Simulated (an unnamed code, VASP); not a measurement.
**GaAsO4 (C222_1): VASP beside the unnamed code**

Wanted: the spread between two codes on one cell, functional and k mesh. The cell is taken from a series of runs on this material, whose earlier steps may have relaxed, scaled, displaced or heated it; both programs get it as it stands.

Program: the unnamed code. Level of theory: plane waves, with VASP 6.6.1 beside it; PBEsol. Results are calculated unless marked as measured.

### Step 1. Starting point

The structure is orthorhombic, space group C222_1 (No. 20). Conventional cell: a = 7.024 Å, b = 7.048 Å, c = 7.142 Å, α = 90.00°, β = 90.00°, γ = 90.00°. Ga has 4 O at 1.84 Å nearest. Nearest to As lie 4 O at 1.69 Å. Nearest to O lie 1 As at 1.69 Å and 1 Ga at 1.84 Å. Nearest to O lie 1 As at 1.69 Å and 1 Ga at 1.84 Å. Farther neighbours and most contacts between anions are not listed.

Coordinates:

```cif
data_structure
_symmetry_space_group_name_H-M 'C222_1'
_symmetry_Int_Tables_number 20
_cell_length_a 7.0235
_cell_length_b 7.0480
_cell_length_c 7.1418
_cell_angle_alpha 90.000
_cell_angle_beta 90.000
_cell_angle_gamma 90.000
_cell_volume 353.53
loop_
_atom_site_label
_atom_site_type_symbol
_atom_site_symmetry_multiplicity
_atom_site_Wyckoff_symbol
_atom_site_fract_x
_atom_site_fract_y
_atom_site_fract_z
_atom_site_occupancy
Ga1 Ga 4 a 0.82772 0.00000 0.50000 1
As1 As 4 b 0.50000 0.83235 0.25000 1
O1 O 8 c 0.48131 0.70511 0.45008 1
O2 O 8 c 0.30550 0.97052 0.21956 1
```

### Step 2. VASP: relaxation of cell and atoms, PBEsol

The relaxed volume is the usual yardstick between codes: in a stiff, nearly cubic crystal its relative difference is about their pressure difference at one cell divided by the bulk modulus.

Lines of VASP's logs that name or quote its potential files are left out.

INCAR reads:

```
SYSTEM = GaAsO4
PREC = Accurate
ENCUT = 600
EDIFF = 1E-07
NELM = 120
ISMEAR = 0
SIGMA = 0.01
LREAL = .FALSE.
ALGO = Normal
GGA = PS
NBANDS = 54
LORBIT = 11
LWAVE = .FALSE.
LCHARG = .FALSE.
ISIF = 3
IBRION = 2
NSW = 80
EDIFFG = -0.005
LASPH = .TRUE.
GGA_COMPAT = .FALSE.
NELMIN = 4
EFERMI = MIDGAP
KPAR = 2
```

POSCAR reads:

```
GaAsO4
1.0
    3.5117710000     -3.5239980000      0.0000000000
    3.5117710000      3.5239980000      0.0000000000
    0.0000000000      0.0000000000      7.1417610000
Ga As O
2 2 8
Direct
    0.8277221094      0.8277221094      0.4999999300
    0.1722778906      0.1722778906      0.0000000000
    0.6676463778      0.3323536222      0.2499999650
    0.3323536222      0.6676463778      0.7500000350
    0.7761990789      0.1864249077      0.4500772289
    0.8135752347      0.2238010635      0.0499227011
    0.2238010635      0.8135752347      0.9500772989
    0.1864249077      0.7761990789      0.5499227711
    0.3349861055      0.2760167190      0.2195588735
    0.7239832810      0.6650138945      0.2804411965
    0.6650138945      0.7239832810      0.7195588035
    0.2760167190      0.3349861055      0.7804411265
```

KPOINTS reads:

```
Automatic mesh
0
Gamma
6 6 4
0 0 0
```

PAW data sets: Ga_d, As and O (PBE family, release 64).

Launch:

```
$ mpirun -np 2 vasp_std
```

Numbers of over 12 decimals in the logs are rounded to 6 here.

The log of the run:

```text
[banner, memory and clock lines left out]
running    2 mpi-ranks, on    1 nodes
 distrk:  each k-point on    1 cores,    2 groups
 distr:  one band on    1 cores,    1 groups

 POSCAR found type information on POSCAR GaAsO
 POSCAR found :  3 types and      12 ions
|                                                                             |
|               ----> ADVICE to this user running VASP <----                  |
|                                                                             |
|     You enforced a specific xc type in the INCAR file but a different       |
|     [... a line on the potential file left out ...]
|     I HOPE YOU KNOW WHAT YOU ARE DOING!                                     |
|                                                                             |

 LDA part: xc-table for (Slater+PW92), standard interpolation
 POSCAR, INCAR and KPOINTS ok, starting setup
 FFT: planning ... GRIDC
 FFT: planning ... GRID_SOFT
 FFT: planning ... GRID
 WAVECAR not read
 entering main loop
       N       E                     dE             d eps       ncg     rms          rms(c)
DAV:   1     0.113627159900E+04    0.11363E+04   -0.41934E+04  5020   0.220E+03
DAV:   2     0.119474514082E+03   -0.10168E+04   -0.95039E+03  4954   0.685E+02
DAV:   3    -0.740542181052E+02   -0.19353E+03   -0.19005E+03  4746   0.219E+02
DAV:   4    -0.873005685861E+02   -0.13246E+02   -0.13108E+02  5706   0.643E+01
DAV:   5    -0.876442722396E+02   -0.34370E+00   -0.34170E+00  5178   0.965E+00    0.219E+01
DAV:   6    -0.764789015339E+02    0.11165E+02   -0.38429E+01  6938   0.511E+01    0.848E+00
DAV:   7    -0.765672078759E+02   -0.88306E-01   -0.38724E+00  4892   0.890E+00    0.431E+00
DAV:   8    -0.764565537204E+02    0.11065E+00   -0.36078E-01  6128   0.347E+00    0.107E+00
DAV:   9    -0.764419105422E+02    0.14643E-01   -0.67699E-02  6608   0.238E+00    0.172E-01
DAV:  10    -0.764436498177E+02   -0.17393E-02   -0.86941E-03  4988   0.636E-01    0.835E-02
DAV:  11    -0.764441551138E+02   -0.50530E-03   -0.77858E-04  5344   0.191E-01    0.236E-02
DAV:  12    -0.764442019912E+02   -0.46877E-04   -0.86745E-05  6072   0.832E-02    0.949E-03
DAV:  13    -0.764442129923E+02   -0.11001E-04   -0.15616E-05  5242   0.241E-02    0.388E-03
DAV:  14    -0.764442150500E+02   -0.20577E-05   -0.36216E-06  5728   0.119E-02    0.243E-03
DAV:  15    -0.764442152137E+02   -0.16371E-06   -0.63198E-07  4594   0.512E-03    0.134E-03
DAV:  16    -0.764442152532E+02   -0.39492E-07   -0.95201E-08  3424   0.233E-03
   1 F= -.76444215E+02 E0= -.76444215E+02  d E =-.764442E+02
[... from here on, the cycles between the ionic steps are left out ...]
   2 F= -.76377436E+02 E0= -.76377436E+02  d E =0.667790E-01
  20 F= -.76480696E+02 E0= -.76480696E+02  d E =-.921741E-04
  21 F= -.76480732E+02 E0= -.76480732E+02  d E =-.357817E-04
  22 F= -.76480744E+02 E0= -.76480744E+02  d E =-.486928E-04
  23 F= -.76480748E+02 E0= -.76480748E+02  d E =-.522003E-04
  24 F= -.76480766E+02 E0= -.76480766E+02  d E =-.175187E-04
  25 F= -.76480766E+02 E0= -.76480766E+02  d E =-.176422E-04
  26 F= -.76480786E+02 E0= -.76480786E+02  d E =-.205696E-04
  27 F= -.76480792E+02 E0= -.76480792E+02  d E =-.260494E-04
  28 F= -.76480798E+02 E0= -.76480798E+02  d E =-.324909E-04
  29 F= -.76480811E+02 E0= -.76480811E+02  d E =-.127510E-04
  30 F= -.76480812E+02 E0= -.76480812E+02  d E =-.136581E-04
 curvature:  -1.18 expect dE=-0.245E-04 dE for cont linesearch -0.137E-06
 trial: gam= 0.88868 g(F)=  0.174E-04 g(S)=  0.340E-05 ort = 0.310E-05 (trialstep = 0.640E+00)
 search vector abs. value=  0.913E-04
 bond charge predicted
       N       E                     dE             d eps       ncg     rms          rms(c)
DAV:   1    -0.764808189394E+02   -0.71356E-05   -0.88325E-03  4266   0.480E-01    0.341E-02
DAV:   2    -0.764808254259E+02   -0.64865E-05   -0.27861E-04  5564   0.104E-01    0.123E-02
DAV:   3    -0.764808237551E+02    0.16708E-05   -0.13932E-05  6304   0.239E-02    0.572E-03
DAV:   4    -0.764808229158E+02    0.83929E-06   -0.16112E-06  6918   0.166E-02    0.181E-03
DAV:   5    -0.764808228351E+02    0.80663E-07   -0.10119E-06  4776   0.538E-03    0.700E-04
DAV:   6    -0.764808228093E+02    0.25829E-07   -0.35580E-08  2700   0.130E-03
  31 F= -.76480823E+02 E0= -.76480823E+02  d E =-.110301E-04
 trial-energy change:   -0.000011  1 .order   -0.000011   -0.000015   -0.000006
 step:   0.9271(harm=  1.0606)  dis= 0.00064  next Energy=   -76.480824 (dE=-0.124E-04)
 reached required accuracy - stopping structural energy minimisation
```

From OUTCAR (step 2):

```text
ion  position               nearest neighbor table
   1  0.828  0.828  0.500-  10 1.84  11 1.84   5 1.84   8 1.84
   2  0.172  0.172  0.000-   9 1.84  12 1.84   6 1.84   7 1.84
   3  0.668  0.332  0.250-   9 1.69  10 1.69   5 1.69   6 1.69
   4  0.332  0.668  0.750-  12 1.69  11 1.69   8 1.69   7 1.69
   5  0.776  0.186  0.450-   3 1.69   1 1.84
   6  0.814  0.224  0.050-   3 1.69   2 1.84
   7  0.224  0.814  0.950-   4 1.69   2 1.84
   8  0.186  0.776  0.550-   4 1.69   1 1.84
   9  0.335  0.276  0.220-   3 1.69   2 1.84
  10  0.724  0.665  0.280-   3 1.69   1 1.84
  11  0.665  0.724  0.720-   4 1.69   1 1.84
  12  0.276  0.335  0.780-   4 1.69   2 1.84

  LATTYP: Found a base centered orthorhombic cell.
 ALAT       =     7.0235420000
 B/A-ratio  =     1.0034817191
 C/A-ratio  =     1.0168318208

 Subroutine GETGRP returns: Found  4 space group operations
 (whereof  2 operations were pure point group operations)

The static configuration has the point symmetry C_2 .
 The point group associated with its full space group is D_2 .

 Found     39 irreducible k-points:

   k-points           NKPTS =     39   k-points in BZ     NKDIM =     39   number of bands    NBANDS=     54

   dimension x,y,z NGX =    40 NGY =   40 NGZ =   60
   dimension x,y,z NGXF=    80 NGYF=   80 NGZF=  120

   ENCUT  =  600.0 eV  44.10 Ry    6.64 a.u.   9.94  9.94 14.26*2*pi/ulx,y,z

   NELECT =      84.0000    total number of electrons

 k-points in reciprocal lattice and weights: Automatic mesh
   0.00000000  0.00000000  0.00000000       0.007
   0.16666667 -0.00000000  0.00000000       0.028
   0.33333333 -0.00000000  0.00000000       0.028
   0.50000000 -0.00000000  0.00000000       0.014
   0.16666667  0.16666667  0.00000000       0.014
   0.33333333  0.16666667  0.00000000       0.028
   0.50000000  0.16666667  0.00000000       0.028
  -0.33333333  0.16666667  0.00000000       0.028
  -0.16666667  0.16666667  0.00000000       0.014
[...]
-0.33333333  0.33333333  0.50000000       0.014
   0.50000000  0.50000000  0.50000000       0.007

 average (electrostatic) potential at core
       1 -67.9866       2 -67.9866       3 -54.6304       4 -54.6304       5 -73.8856
       6 -73.8856       7 -73.8856       8 -73.8856       9 -73.8566      10 -73.8566
      11 -73.8566      12 -73.8566

 E-fermi :   1.1972

 k-point     1 :       0.0000    0.0000    0.0000
  band No.  band energies     occupation
    ...
     38      -1.0934      2.00000
     39      -0.9268      2.00000
     40      -0.8966      2.00000
     41      -0.8209      2.00000
     42      -0.4219      2.00000
     43       2.8162      0.00000
     44       5.1764      0.00000
     45       6.3139      0.00000
     46       7.4208      0.00000
     47       7.4660      0.00000
    ...

 k-point     2 :       0.1667   -0.0000    0.0000
  band No.  band energies     occupation
    ...
     38      -1.1125      2.00000
     39      -0.9605      2.00000
     40      -0.9217      2.00000
     41      -0.7782      2.00000
     42      -0.4705      2.00000
     43       3.1522      0.00000
     44       5.1494      0.00000
     45       6.2803      0.00000
     46       7.1761      0.00000
     47       7.6570      0.00000
    ...

 k-point     3 :       0.3333   -0.0000    0.0000
  band No.  band energies     occupation
    ...
     38      -1.0753      2.00000
     39      -0.9862      2.00000
     40      -0.8253      2.00000
     41      -0.6468      2.00000
     42      -0.5631      2.00000
     43       3.8688      0.00000
     44       4.9935      0.00000
     45       6.3524      0.00000
     46       6.9544      0.00000
     47       7.6286      0.00000
    ...

  Total        0.0185158      0.0127285      0.0140933      0.0000000      0.0000000      0.0000000
  in kB        0.1662096      0.1142596      0.1265109      0.0000000      0.0000000      0.0000000
  external PRESSURE =       0.1356600 kB  Pullay stress =       0.0000000 kB

  energy-cutoff  :      600.00
  volume of cell :      178.48
      direct lattice vectors                 reciprocal lattice vectors
     3.514084792 -3.517230217  0.000000000     0.142284558 -0.142157314  0.000000000
     3.514084792  3.517230217  0.000000000     0.142284558  0.142157314  0.000000000
     0.000000000  0.000000000  7.220274970     0.000000000  0.000000000  0.138498880

 POSITION                                       TOTAL-FORCE (eV/Angst)
 -----------------------------------------------------------------------------------
      5.79699      0.00000      3.61014        -0.002145      0.000000      0.000000
      1.23118      0.00000      0.00000         0.002145      0.000000      0.000000
      3.51408     -1.19391      1.80507         0.000000      0.000377      0.000000
      3.51408      1.19391      5.41521         0.000000     -0.000377     -0.000000
      3.38150     -2.08197      3.25631        -0.002431     -0.001964      0.002211
      3.64667     -2.08197      0.35383         0.002431     -0.001964     -0.002211
      3.64667      2.08197      6.86645         0.002431      0.001964      0.002211
      3.38150      2.08197      3.96397        -0.002431      0.001964     -0.002211
      2.14048     -0.20379      1.58165        -0.000086     -0.000251      0.000717
      4.88769     -0.20379      2.02849         0.000086     -0.000251     -0.000717
      4.88769      0.20379      5.19178         0.000086      0.000251      0.000717
      2.14048      0.20379      5.63863        -0.000086      0.000251     -0.000717
 -----------------------------------------------------------------------------------
    total drift:                               -0.003762     -0.000578      0.000120

  FREE ENERGIE OF THE ION-ELECTRON SYSTEM (eV)
  ---------------------------------------------------
  free  energy   TOTEN  =       -76.4808228093 eV

  energy  without entropy=      -76.4808228093  energy(sigma->0) =      -76.48082281

 reached required accuracy - stopping structural energy minimisation

 total charge
# of ion       s       p       d       tot
------------------------------------------
    1        0.710   0.840  10.279  11.829
    2        0.710   0.840  10.279  11.829
    3        1.082   1.444   0.424   2.951
    4        1.082   1.444   0.424   2.951
    5        1.560   3.485   0.000   5.045
    6        1.560   3.485   0.000   5.045
    7        1.560   3.485   0.000   5.045
    8        1.560   3.485   0.000   5.045
    9        1.561   3.485   0.000   5.046
   10        1.561   3.485   0.000   5.046
   11        1.561   3.485   0.000   5.046
   12        1.561   3.485   0.000   5.046
--------------------------------------------------
tot         16.070  32.448  21.406  69.924

[... 3 further parts left out ...]
```

CONTCAR:

```
GaAsO4
   1.00000000000000
     3.5140847922048661   -3.5172302173797609    0.0000000000000000
     3.5140847922048661    3.5172302173797609    0.0000000000000000
     0.0000000000000000    0.0000000000000000    7.2202749701594824
  Ga              As              O
     2     2     8
Direct
     0.8248217229751106    0.8248217229751106    0.4999999300000013
     0.1751782770248896    0.1751782770248896    0.0000000000000000
     0.6697226271057132    0.3302773728942864    0.2499999650000007
     0.3302773728942864    0.6697226271057132    0.7500000349999993
     0.7771034477514123    0.1851679632725261    0.4509948936750697
     0.8148321791274715    0.2228966946485850    0.0490050363249316
     0.2228966946485850    0.8148321791274715    0.9509949636750683
     0.1851679632725261    0.7771034477514123    0.5490051063249304
     0.3335272579995353    0.2755865910461912    0.2190562509775948
     0.7244134089538086    0.6664727420004647    0.2809438190224040
     0.6664727420004647    0.7244134089538086    0.7190561809775963
     0.2755865910461912    0.3335272579995353    0.7809437490224050
```

The run keeps the 4 symmetry operations of its start, so it cannot find a distortion of lower symmetry.

(Continued in part 2 of 2.)

[Lines on the potential files, build, host, timing and source positions are cut from VASP's logs without a mark.]

[Logs are printed without paths, hosts, clocks, repeated set-up lines and the standing remarks that a program may print on its own settings, such as how far it seeks lower states.]

[Hosts, paths, dates, database ids (printed as entryN), source tags and the programs' standing remarks are cut or masked in the printed files.]

[VASP runs that did not converge can be left out without a line of their own.]
